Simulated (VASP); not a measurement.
# SrNbO3 (Pm-3m) in VASP: a series of runs

The runs below take SrNbO3 through single point, with PBEsol.

All numbers are computed with VASP 6.6.1; they aren't measurements. Logs are shortened: lines on timing, memory, paths and dates and some standing lists are left out, and cuts for length are marked.

**1. The cell of the first run**

It takes space group Pm-3m (No. 221, cubic). The conventional cell has a = 3.987 Å, b = 3.987 Å, c = 3.987 Å, α = 90.00°, β = 90.00°, γ = 90.00°. Within 3.7 Å of Sr (site symmetry m-3m) lie 12 O at 2.82 Å and 8 Nb at 3.45 Å. Nb (site symmetry m-3m) has 6 O at 1.99 Å within 2.6 Å. Within 2.6 Å of O (site symmetry 4/mmm) lie 2 Nb at 1.99 Å.

**2. Single point, PBEsol**

Contents of INCAR:

```
SYSTEM = SrNbO3
  PREC = Accurate
  ENCUT = 520
  EDIFF = 1E-7
  ISMEAR = -1
  SIGMA = 0.1
  LREAL = .False.
  LASPH = .True.
  NELM = 60
  ALGO = Normal
  ISIF = 2
  LWAVE = .False.
  LCHARG = .False.
  GGA = PS
  NBANDS = 28
```

Contents of KPOINTS:

```
Automatic mesh
0
Gamma
  7 7 7
  0 0 0
```

Contents of POSCAR:

```
SrNbO3
1.0
    3.9866117908      0.0000000000      0.0000000000
    0.0000000000      3.9866117908      0.0000000000
    0.0000000000      0.0000000000      3.9866117908
Sr Nb O
1 1 3
Direct
    0.5000000000      0.5000000000      0.5000000000
    0.0000000000      0.0000000000      0.0000000000
    0.0000000000      0.5000000000      0.0000000000
    0.0000000000      0.0000000000      0.5000000000
    0.5000000000      0.0000000000      0.0000000000
```

Potentials or basis: VASP PAW PBE potentials, release 64 (Sr_sv, Nb_sv, O).

The run is started by

```console
> cat potpaw_PBE.64/Sr_sv/POTCAR potpaw_PBE.64/Nb_sv/POTCAR potpaw_PBE.64/O/POTCAR > POTCAR
> mpirun -np 1 vasp_std > vasp.out
```

OUTCAR:

```text
SYSTEM = SrNbO3
   PREC = Accurate
   ENCUT = 520
   EDIFF = 1E-7
   ISMEAR = -1
   LREAL = .False.
   LASPH = .True.
   NELM = 60
   ISIF = 2
   GGA = PS

 ion  position               nearest neighbor table
   1  0.500  0.500  0.500-   3 2.82   4 2.82   5 2.82   3 2.82   5 2.82   4 2.82   5 2.82   5 2.82
                             3 2.82   4 2.82   3 2.82   4 2.82   2 3.45   2 3.45   2 3.45   2 3.45
   2  0.000  0.000  0.000-   3 1.99   4 1.99   5 1.99   4 1.99   3 1.99   5 1.99   1 3.45   1 3.45
                             1 3.45   1 3.45   1 3.45   1 3.45   1 3.45   1 3.45
   3  0.000  0.500  0.000-   2 1.99   2 1.99   1 2.82   1 2.82   1 2.82   1 2.82
   4  0.000  0.000  0.500-   2 1.99   2 1.99   1 2.82   1 2.82   1 2.82   1 2.82
   5  0.500  0.000  0.000-   2 1.99   2 1.99   1 2.82   1 2.82   1 2.82   1 2.82

  LATTYP: Found a simple cubic cell.
 ALAT       =     3.9866117908

  Lattice vectors:

 A1 = (   3.9866117908,   0.0000000000,   0.0000000000)
 A2 = (   0.0000000000,   3.9866117908,   0.0000000000)
 A3 = (   0.0000000000,   0.0000000000,   3.9866117908)

Analysis of symmetry for initial positions (statically):
=====================================================================
 Subroutine PRICEL returns:
 Original cell was already a primitive cell.

 Routine SETGRP: Setting up the symmetry group for a
 simple cubic supercell.

 Subroutine GETGRP returns: Found 48 space group operations
[... 9 lines left out ...]

 Routine SETGRP: Setting up the symmetry group for a
 simple cubic supercell.

 Subroutine GETGRP returns: Found 48 space group operations
[... 11 lines left out ...]
                                     Primitive cell

  volume of cell :      63.3595

  direct lattice vectors                    reciprocal lattice vectors
     3.986611791  0.000000000  0.000000000     0.250839573  0.000000000  0.000000000
     0.000000000  3.986611791  0.000000000     0.000000000  0.250839573  0.000000000
     0.000000000  0.000000000  3.986611791     0.000000000  0.000000000  0.250839573

  length of vectors
     3.986611791  3.986611791  3.986611791     0.250839573  0.250839573  0.250839573

  position of ions in fractional coordinates (direct lattice)
     0.500000000  0.500000000  0.500000000
     0.000000000  0.000000000  0.000000000
     0.000000000  0.500000000  0.000000000
     0.000000000  0.000000000  0.500000000
     0.500000000  0.000000000  0.000000000

  ion indices of the primitive-cell ions
   primitive index   ion index
                 1           1
                 2           2
                 3           3
                 4           4
[... 67 lines left out ...]
   NELM   =     60;   NELMIN=  2; NELMDL= -5     # of ELM steps
   EDIFF  = 0.1E-06   stopping-criterion for ELM
   LREAL  =      F    real-space projection
   EDIFFG = 0.1E-05   stopping-criterion for IOM
   NSW    =      0    number of steps for IOM
   IBRION =     -1    ionic relax: 0-MD 1-quasi-New 2-CG
   NFREE  =      0    steps in history (QN), initial steepest desc. (CG)
   ISIF   =      2    stress and relaxation
   ISYM   =      2    0-nonsym 1-usesym 2-fastsym
   POTIM  = 0.5000    time-step for ionic-motion
   TEBEG  =    0.0;   TEEND  =   0.0 temperature during run
   PSTRESS=    0.0 pullay stress
   NELECT =      41.0000    total number of electrons
   NUPDOWN=      -1.0000    fix difference up-down
   EMIN   =  10.00;   EMAX   =-10.00  energy-range for DOS
   EFERMI =   0.00;   METHOD = LEGACY
   ISMEAR =    -1;   SIGMA  =   0.10  broadening in eV -4-tet -1-fermi 0-gaus
   EFERMI_NEDOS =   21; number of points for ismear=-14 and -15
   IALGO  =     38    algorithm
   IMIX   =      4    mixing-type and parameters
     AMIX     =   0.40;   BMIX     =  1.00
     AMIX_MAG =   1.60;   BMIX_MAG =  1.00
  volume/ion in A,a.u.               =      12.67        85.51
  Fermi-wavevector in a.u.,A,eV,Ry     =   1.416007  2.675866 27.280726  2.005077
  Thomas-Fermi vector in A             =   2.537387
   LORBIT       =      0    0 simple, 1 ext, 2 COOP (PROOUT), +10 PAW based schemes
   GGA     = PS    functional components
   LHFCALC =     F    Hartree Fock is set to
   AEXX    =    0.0000 exact exchange contribution
   IVDW    =     0    specifies the selected vdW correction
   LEPSILON=     F    determine dielectric tensor
   LRPA    =     F    only Hartree local field effects (RPA)
 non-spin polarized calculation
  energy-cutoff  :      520.00
  volume of cell :       63.36
 maximum number of plane-waves:      1743
 NGX is ok and might be reduce to    30
   NGX = 15   NGY = 15   NGZ = 15

 number of electron      40.9999983 magnetization

 Free energy of the ion-electron system (eV)
  ---------------------------------------------------
  ext. energy  EPLUGINS =         0.00000000
  ---------------------------------------------------
  free energy    TOTEN  =       -43.09905304 eV

  energy without entropy =      -43.07392229  energy(sigma->0) =      -43.08648767

 E-fermi :   8.0006     XC(G=0): -11.5158

 val. band max:        7.9735134482   @ k =   0.4286   0.1429   0.1429
 cond. band min:       8.4838667287   @ k =   0.2857   0.0000   0.0000
 fundamental gap:      0.5103532805
 Fermi energy:         8.0005655791

 k-point     1 :       0.0000    0.0000    0.0000
  band No.  band energies     occupation
      1     -48.4644      2.00000
      2     -28.3217      2.00000
      3     -24.7366      2.00000
      4     -24.7366      2.00000
      5     -24.7366      2.00000
      6     -12.6997      2.00000
[... 609 lines left out ...]
     27      13.6734      0.00000
     28      13.6735      0.00000

------------------------ aborting loop because EDIFF is reached ----------------------------------------

  FORCE on cell =-STRESS in cart. coord.  units (eV):
  Direction    XX          YY          ZZ          XY          YZ          ZX
  --------------------------------------------------------------------------------------
  -------------------------------------------------------------------------------------
  Total        1.8155534      1.8155534      1.8155534      0.0000000      0.0000000      0.0000000
  in kB       45.9100511     45.9100511     45.9100511      0.0000000      0.0000000      0.0000000
  external PRESSURE =      45.9100511 kB  Pullay stress =       0.0000000 kB

 VOLUME and BASIS-vectors are now :
 -----------------------------------------------------------------------------
  energy-cutoff  :      520.00
  volume of cell :       63.36
      direct lattice vectors                 reciprocal lattice vectors
     3.986611791  0.000000000  0.000000000     0.250839573  0.000000000  0.000000000
     0.000000000  3.986611791  0.000000000     0.000000000  0.250839573  0.000000000
     0.000000000  0.000000000  3.986611791     0.000000000  0.000000000  0.250839573

 POSITION                                       TOTAL-FORCE (eV/Angst)
 -----------------------------------------------------------------------------------
      1.99331      1.99331      1.99331         0.000000      0.000000      0.000000
      0.00000      0.00000      0.00000         0.000000      0.000000      0.000000
      0.00000      1.99331      0.00000         0.000000      0.000000      0.000000
      0.00000      0.00000      1.99331         0.000000      0.000000      0.000000
      1.99331      0.00000      0.00000         0.000000      0.000000      0.000000
 -----------------------------------------------------------------------------------
    total drift:                                0.000000     -0.000000      0.000000

  FREE ENERGIE OF THE ION-ELECTRON SYSTEM (eV)
  ---------------------------------------------------
  free  energy   TOTEN  =       -43.0990530405 eV

  energy  without entropy=      -43.0739222939  energy(sigma->0) =      -43.08648767
```

OSZICAR:

```text
N       E                     dE             d eps       ncg     rms          rms(c)
DAV:   1     0.344623941622E+03    0.34462E+03   -0.22421E+04  1120   0.145E+03
DAV:   2    -0.241584685864E+02   -0.36878E+03   -0.35800E+03  1404   0.450E+02
DAV:   3    -0.481545371566E+02   -0.23996E+02   -0.23721E+02  1732   0.105E+02
DAV:   4    -0.491589603698E+02   -0.10044E+01   -0.99754E+00  1816   0.174E+01
DAV:   5    -0.491732194571E+02   -0.14259E-01   -0.14219E-01  1680   0.191E+00    0.204E+01
DAV:   6    -0.432207556370E+02    0.59525E+01   -0.31868E+01  1664   0.362E+01    0.128E+01
DAV:   7    -0.431230996995E+02    0.97656E-01   -0.20487E+00  1532   0.932E+00    0.841E+00
DAV:   8    -0.431024776377E+02    0.20622E-01   -0.33683E-01  1616   0.440E+00    0.791E-01
DAV:   9    -0.430986617991E+02    0.38158E-02   -0.47228E-02  1768   0.129E+00    0.488E-01
DAV:  10    -0.430990438114E+02   -0.38201E-03   -0.50293E-03  1748   0.616E-01    0.158E-01
DAV:  11    -0.430990315164E+02    0.12295E-04   -0.56867E-04  1664   0.217E-01    0.587E-02
DAV:  12    -0.430990545306E+02   -0.23014E-04   -0.13072E-04  1536   0.883E-02    0.162E-02
DAV:  13    -0.430990533128E+02    0.12177E-05   -0.13097E-05  1720   0.318E-02    0.117E-02
DAV:  14    -0.430990530016E+02    0.31121E-06   -0.18729E-06  1656   0.861E-03    0.238E-03
DAV:  15    -0.430990530405E+02   -0.38905E-07   -0.16908E-07  1200   0.299E-03
   1 F= -.43099053E+02 E0= -.43086488E+02  d E =-.251307E-01
```

stdout:

```text
POSCAR found type information on POSCAR SrNbO
 POSCAR found :  3 types and       5 ions
 scaLAPACK will be used
 -----------------------------------------------------------------------------
|                                                                             |
|                                                                             |
|     You enforced a specific xc type in the INCAR file but a different       |
|     I HOPE YOU KNOW WHAT YOU ARE DOING!                                     |
|                                                                             |
 -----------------------------------------------------------------------------

 LDA part: xc-table for (Slater+PW92), standard interpolation
 POSCAR, INCAR and KPOINTS ok, starting setup
 FFT: planning ... GRIDC
 FFT: planning ... GRID_SOFT
 FFT: planning ... GRID
 WAVECAR not read
 entering main loop
```

It took 42 s on 1 thread of Intel Xeon 8259CL, shared host; peak memory 0.19 GiB.

Results:

```
Free energy : -43.0991 eV
Pressure    : 4.6 GPa
```

Levels at points of the mesh, in eV from the Fermi level:
```tsv
k point	band 16	band 17	band 18	band 19	band 20	band 21	band 22	band 23	band 24	band 25
(0.00, 0.00, 0.00)	-4.84	-4.84	-4.06	-4.06	-4.06	-1.25	-1.25	-1.25	1.62	1.62
```

Caveat: the PAW data sets were made with another functional, which shifts forces and pressure a little; an odd number of electrons without spin polarisation forces a metal; a magnetic or distorted state may lie lower.

(Continued in part 2 of 2.)
